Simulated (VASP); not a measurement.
# LaMg3 (Pm-3m) in VASP: further runs

LaMg3 is run at these levels: PBEsol; tasks: single point, relaxation of cell and atoms.

All numbers are computed with VASP 6.6.1; they aren't measurements. Logs are shortened: lines on timing, memory, paths and dates and some standing lists are left out, and cuts for length are marked.

## (1) The cell of the first run

It takes space group Pm-3m (No. 221, cubic). The conventional cell has a = 4.775 Å, b = 4.775 Å, c = 4.775 Å, α = 90.00°, β = 90.00°, γ = 90.00°. Within 4.4 Å of La (site symmetry m-3m) lie 12 Mg at 3.38 Å. Mg (site symmetry 4/mmm) has 4 La at 3.38 Å and 8 Mg at 3.38 Å within 4.4 Å.

## (2) Single point, PBEsol

INCAR

```
SYSTEM = LaMg3
ALGO = Normal
EDIFF = 1E-6
ENCUT = 520
GGA = PS
ISIF = 2
ISMEAR = -1
LASPH = .True.
LCHARG = .False.
LREAL = .False.
LWAVE = .False.
NBANDS = 16
NELM = 60
PREC = Accurate
SIGMA = 0.05
```

KPOINTS

```
k-points
0
Gamma
  5 5 5
  0 0 0
```

POSCAR

```
LaMg3
1.0
    4.7750398160      0.0000000000      0.0000000000
    0.0000000000      4.7750398160      0.0000000000
    0.0000000000      0.0000000000      4.7750398160
La Mg
1 3
Direct
    0.0000000000      0.0000000000      0.0000000000
    0.5000000000      0.5000000000      0.0000000000
    0.5000000000      0.0000000000      0.5000000000
    0.0000000000      0.5000000000      0.5000000000
```

Potentials or basis: VASP PAW PBE potentials, release 64 (La, Mg).

Command:

```
$ cat potpaw_PBE.64/La/POTCAR potpaw_PBE.64/Mg/POTCAR > POTCAR
$ mpirun -np 1 vasp_std > vasp.out
```

OUTCAR:

```text
SYSTEM = LaMg3
   EDIFF = 1E-6
   ENCUT = 520
   GGA = PS
   ISIF = 2
   ISMEAR = -1
   LASPH = .True.
   LREAL = .False.
   NELM = 60
   PREC = Accurate

 ion  position               nearest neighbor table
   1  0.000  0.000  0.000-   2 3.38   3 3.38   4 3.38   3 3.38   4 3.38   2 3.38   4 3.38   4 3.38
                             2 3.38   3 3.38   3 3.38   2 3.38
   2  0.500  0.500  0.000-   1 3.38   3 3.38   4 3.38   3 3.38   4 3.38   1 3.38   3 3.38   3 3.38
                             1 3.38   4 3.38   4 3.38   1 3.38
   3  0.500  0.000  0.500-   1 3.38   2 3.38   4 3.38   1 3.38   2 3.38   2 3.38   4 3.38   2 3.38
                             1 3.38   4 3.38   1 3.38   4 3.38
   4  0.000  0.500  0.500-   1 3.38   2 3.38   3 3.38   1 3.38   2 3.38   1 3.38   3 3.38   1 3.38
                             2 3.38   3 3.38   2 3.38   3 3.38

  LATTYP: Found a simple cubic cell.
 ALAT       =     4.7750398160

  Lattice vectors:

 A1 = (   4.7750398160,   0.0000000000,   0.0000000000)
 A2 = (   0.0000000000,   4.7750398160,   0.0000000000)
 A3 = (   0.0000000000,   0.0000000000,   4.7750398160)

Analysis of symmetry for initial positions (statically):
=====================================================================
 Subroutine PRICEL returns:
 Original cell was already a primitive cell.

 Routine SETGRP: Setting up the symmetry group for a
 simple cubic supercell.

 Subroutine GETGRP returns: Found 48 space group operations
 (whereof 48 operations were pure point group operations)
 out of a pool of 48 trial point group operations.

The static configuration has the point symmetry O_h .

Analysis of symmetry for dynamics (positions and initial velocities):
=====================================================================
 Subroutine PRICEL returns:
 Original cell was already a primitive cell.

 Routine SETGRP: Setting up the symmetry group for a
 simple cubic supercell.

 Subroutine GETGRP returns: Found 48 space group operations
 (whereof 48 operations were pure point group operations)
 out of a pool of 48 trial point group operations.

The dynamic configuration has the point symmetry O_h .

 Subroutine INISYM returns: Found 48 space group operations
 (whereof 48 operations are pure point group operations),
 and found     1 'primitive' translations

----------------------------------------------------------------------------------------

                                     Primitive cell

  volume of cell :     108.8757

  direct lattice vectors                    reciprocal lattice vectors
     4.775039816  0.000000000  0.000000000     0.209422338  0.000000000  0.000000000
     0.000000000  4.775039816  0.000000000     0.000000000  0.209422338  0.000000000
     0.000000000  0.000000000  4.775039816     0.000000000  0.000000000  0.209422338

  length of vectors
     4.775039816  4.775039816  4.775039816     0.209422338  0.209422338  0.209422338

  position of ions in fractional coordinates (direct lattice)
     0.000000000  0.000000000  0.000000000
     0.500000000  0.500000000  0.000000000
     0.500000000  0.000000000  0.500000000
     0.000000000  0.500000000  0.500000000

  ion indices of the primitive-cell ions
   primitive index   ion index
                 1           1
                 2           2
                 3           3
                 4           4

----------------------------------------------------------------------------------------

 KPOINTS: k-points

Automatic generation of k-mesh.
 Grid dimensions read from file:
 generate k-points for:    5    5    5

 Generating k-lattice:

  Cartesian coordinates                     Fractional coordinates (reciprocal lattice)
     0.041884468  0.000000000  0.000000000     0.200000000  0.000000000  0.000000000
     0.000000000  0.041884468  0.000000000     0.000000000  0.200000000  0.000000000
     0.000000000  0.000000000  0.041884468     0.000000000  0.000000000  0.200000000

  Length of vectors
     0.041884468  0.041884468  0.041884468

  Shift w.r.t. Gamma in fractional coordinates (k-lattice)
     0.000000000  0.000000000  0.000000000

 Subroutine IBZKPT returns following result:
 ===========================================

 Found     10 irreducible k-points:

 Following reciprocal coordinates:
            Coordinates               Weight
  0.000000  0.000000  0.000000      1.000000
  0.200000  0.000000  0.000000      6.000000
  0.400000  0.000000  0.000000      6.000000
  0.200000  0.200000  0.000000     12.000000
  0.400000  0.200000  0.000000     24.000000
  0.400000  0.400000  0.000000     12.000000
  0.200000  0.200000  0.200000      8.000000
  0.400000  0.200000  0.200000     24.000000
  0.400000  0.400000  0.200000     24.000000
  0.400000  0.400000  0.400000      8.000000
   k-points           NKPTS =     10   k-points in BZ     NKDIM =     10   number of bands    NBANDS=     16
   number of dos      NEDOS =    301   number of ions     NIONS =      4
   total plane-waves  NPLWV =  46656
   dimension x,y,z NGX =    36 NGY =   36 NGZ =   36
   dimension x,y,z NGXF=    72 NGYF=   72 NGZF=   72
   ions per type =               1   3
   NGX,Y,Z   is equivalent  to a cutoff of  12.53, 12.53, 12.53 a.u.
   NGXF,Y,Z  is equivalent  to a cutoff of  25.07, 25.07, 25.07 a.u.
 SYSTEM =  LaMg3
   PREC   = accura    normal or accurate (medium, high low for compatibility)
   ISTART =      0    job   : 0-new  1-cont  2-samecut
   ICHARG =      2    charge: 1-file 2-atom 10-const
   ISPIN  =      1    spin polarized calculation?
   LNONCOLLINEAR =      F non collinear calculations
   LSORBIT =      F    spin-orbit coupling
   LASPH  =      T    aspherical Exc in radial PAW
   ENCUT  =  520.0 eV  38.22 Ry    6.18 a.u.   8.88  8.88  8.88*2*pi/ulx,y,z
   NELM   =     60;   NELMIN=  2; NELMDL= -5     # of ELM steps
   EDIFF  = 0.1E-05   stopping-criterion for ELM
   LREAL  =      F    real-space projection
   EDIFFG = 0.1E-04   stopping-criterion for IOM
   NSW    =      0    number of steps for IOM
   IBRION =     -1    ionic relax: 0-MD 1-quasi-New 2-CG
   NFREE  =      0    steps in history (QN), initial steepest desc. (CG)
   ISIF   =      2    stress and relaxation
   ISYM   =      2    0-nonsym 1-usesym 2-fastsym
   POTIM  = 0.5000    time-step for ionic-motion
   TEBEG  =    0.0;   TEEND  =   0.0 temperature during run
   PSTRESS=    0.0 pullay stress
   NELECT =      17.0000    total number of electrons
   NUPDOWN=      -1.0000    fix difference up-down
   EMIN   =  10.00;   EMAX   =-10.00  energy-range for DOS
   EFERMI =   0.00;   METHOD = LEGACY
   ISMEAR =    -1;   SIGMA  =   0.05  broadening in eV -4-tet -1-fermi 0-gaus
   EFERMI_NEDOS =   21; number of points for ismear=-14 and -15
   IALGO  =     38    algorithm
   IMIX   =      4    mixing-type and parameters
     AMIX     =   0.40;   BMIX     =  1.00
     AMIX_MAG =   1.60;   BMIX_MAG =  1.00
  volume/ion in A,a.u.               =      27.22       183.68
  Fermi-wavevector in a.u.,A,eV,Ry     =   0.881551  1.665890 10.573527  0.777132
  Thomas-Fermi vector in A             =   2.002063
   LORBIT       =      0    0 simple, 1 ext, 2 COOP (PROOUT), +10 PAW based schemes
   GGA     = PS    functional components
   LHFCALC =     F    Hartree Fock is set to
   AEXX    =    0.0000 exact exchange contribution
   IVDW    =     0    specifies the selected vdW correction
   LEPSILON=     F    determine dielectric tensor
   LRPA    =     F    only Hartree local field effects (RPA)
 non-spin polarized calculation
  energy-cutoff  :      520.00
  volume of cell :      108.88
 maximum number of plane-waves:      2947
 NGX is ok and might be reduce to    36
   NGX = 17   NGY = 17   NGZ = 17

 number of electron      16.9999997 magnetization

 Free energy of the ion-electron system (eV)
  ---------------------------------------------------
  ext. energy  EPLUGINS =         0.00000000
  ---------------------------------------------------
  free energy    TOTEN  =       -10.66244101 eV

  energy without entropy =      -10.62972599  energy(sigma->0) =      -10.64608350

 E-fermi :   3.9461     XC(G=0):  -8.8349

 val. band max:        3.8617649112   @ k =   0.4000   0.4000   0.2000
 cond. band min:       3.9613173778   @ k =   0.4000   0.2000   0.0000
 fundamental gap:      0.0995524666
 Fermi energy:         3.9461448231

 k-point     1 :       0.0000    0.0000    0.0000
  band No.  band energies     occupation
      1     -28.7147      2.00000
      2     -12.4098      2.00000
      3     -12.4098      2.00000
      4     -12.4098      2.00000
      5      -1.6102      2.00000
      6       2.7746      2.00000
[... 8 lines left out ...]
     15       5.7438      0.00000
     16       5.7438      0.00000

 k-point     2 :       0.2000    0.0000    0.0000
  band No.  band energies     occupation
      1     -28.7135      2.00000
      2     -12.4471      2.00000
      3     -12.4068      2.00000
      4     -12.4068      2.00000
      5      -1.2899      2.00000
      6       2.2478      2.00000
[... 8 lines left out ...]
     15       5.9710      0.00000
     16       5.9710      0.00000

 k-point     3 :       0.4000    0.0000    0.0000
  band No.  band energies     occupation
      1     -28.7116      2.00000
      2     -12.5063      2.00000
      3     -12.4020      2.00000
      4     -12.4020      2.00000
      5      -0.4039      2.00000
      6       0.8871      2.00000
[... 8 lines left out ...]
     15       6.0109      0.00000
     16       6.0109      0.00000

 k-point     4 :       0.2000    0.2000    0.0000
  band No.  band energies     occupation
      1     -28.7124      2.00000
      2     -12.4451      2.00000
      3     -12.4413      2.00000
      4     -12.4039      2.00000
      5      -0.9855      2.00000
      6       2.4097      2.00000
[... 8 lines left out ...]
     15       5.9548      0.00000
     16       5.9596      0.00000

 k-point     5 :       0.4000    0.2000    0.0000
  band No.  band energies     occupation
      1     -28.7105      2.00000
      2     -12.5010      2.00000
      3     -12.4369      2.00000
      4     -12.3991      2.00000
      5      -0.1585      2.00000
      6       1.1002      2.00000
[... 8 lines left out ...]
     15       5.9828      0.00000
     16       5.9903      0.00000

 k-point     6 :       0.4000    0.4000    0.0000
  band No.  band energies     occupation
      1     -28.7086      2.00000
      2     -12.4931      2.00000
      3     -12.4917      2.00000
      4     -12.3944      2.00000
      5       0.3657      2.00000
      6       1.5454      2.00000
[... 8 lines left out ...]
     15       5.9663      0.00000
     16       5.9850      0.00000

 k-point     7 :       0.2000    0.2000    0.2000
  band No.  band energies     occupation
      1     -28.7112      2.00000
      2     -12.4430      2.00000
      3     -12.4376      2.00000
      4     -12.4376      2.00000
      5      -0.6985      2.00000
      6       2.5223      2.00000
[... 8 lines left out ...]
     15       5.9654      0.00000
     16       5.9660      0.00000

 k-point     8 :       0.4000    0.2000    0.2000
  band No.  band energies     occupation
      1     -28.7093      2.00000
      2     -12.4959      2.00000
      3     -12.4348      2.00000
      4     -12.4315      2.00000
      5       0.0656      2.00000
      6       1.3384      2.00000
[... 8 lines left out ...]
     15       5.9691      0.00000
     16       6.0009      0.00000

 k-point     9 :       0.4000    0.4000    0.2000
  band No.  band energies     occupation
      1     -28.7075      2.00000
      2     -12.4882      2.00000
      3     -12.4868      2.00000
      4     -12.4271      2.00000
      5       0.5710      2.00000
      6       1.7780      2.00000
[... 8 lines left out ...]
     15       5.9741      0.00000
     16       5.9772      0.00000

 k-point    10 :       0.4000    0.4000    0.4000
  band No.  band energies     occupation
      1     -28.7058      2.00000
      2     -12.4806      2.00000
      3     -12.4787      2.00000
      4     -12.4787      2.00000
      5       1.0847      2.00000
      6       1.8348      2.00000
[... 8 lines left out ...]
     15       5.9954      0.00000
     16       5.9982      0.00000

------------------------ aborting loop because EDIFF is reached ----------------------------------------

  FORCE on cell =-STRESS in cart. coord.  units (eV):
  Direction    XX          YY          ZZ          XY          YZ          ZX
  --------------------------------------------------------------------------------------
  -------------------------------------------------------------------------------------
  Total       -0.0239064     -0.0239064     -0.0239064      0.0000000     -0.0000000      0.0000000
  in kB       -0.3517983     -0.3517983     -0.3517983      0.0000000     -0.0000000      0.0000000
  external PRESSURE =      -0.3517983 kB  Pullay stress =       0.0000000 kB

 VOLUME and BASIS-vectors are now :
 -----------------------------------------------------------------------------
  energy-cutoff  :      520.00
  volume of cell :      108.88
      direct lattice vectors                 reciprocal lattice vectors
     4.775039816  0.000000000  0.000000000     0.209422338  0.000000000  0.000000000
     0.000000000  4.775039816  0.000000000     0.000000000  0.209422338  0.000000000
     0.000000000  0.000000000  4.775039816     0.000000000  0.000000000  0.209422338

 POSITION                                       TOTAL-FORCE (eV/Angst)
 -----------------------------------------------------------------------------------
      0.00000      0.00000      0.00000         0.000000      0.000000      0.000000
      2.38752      2.38752      0.00000         0.000000      0.000000      0.000000
      2.38752      0.00000      2.38752         0.000000      0.000000      0.000000
      0.00000      2.38752      2.38752         0.000000      0.000000      0.000000
 -----------------------------------------------------------------------------------
    total drift:                                0.000000     -0.000000     -0.000000

  FREE ENERGIE OF THE ION-ELECTRON SYSTEM (eV)
  ---------------------------------------------------
  free  energy   TOTEN  =       -10.6624410109 eV

  energy  without entropy=      -10.6297259947  energy(sigma->0) =      -10.64608350
```

Wall time 36 s (1 thread of Intel Xeon 8259CL, shared host); peak memory 0.22 GiB.

Results:

```yaml
Free_energy: -10.6624 eV
Pressure: 0.0 GPa
Band_gap_on_the_k_mesh: zero (an odd number of electrons rules out a gap without spin polarisation)
```

Caveat: the PAW data sets were made with another functional, which shifts forces and pressure a little; spin-orbit coupling is left out, which moves the levels of the heavy elements.

(Continued in part 2 of 2.)
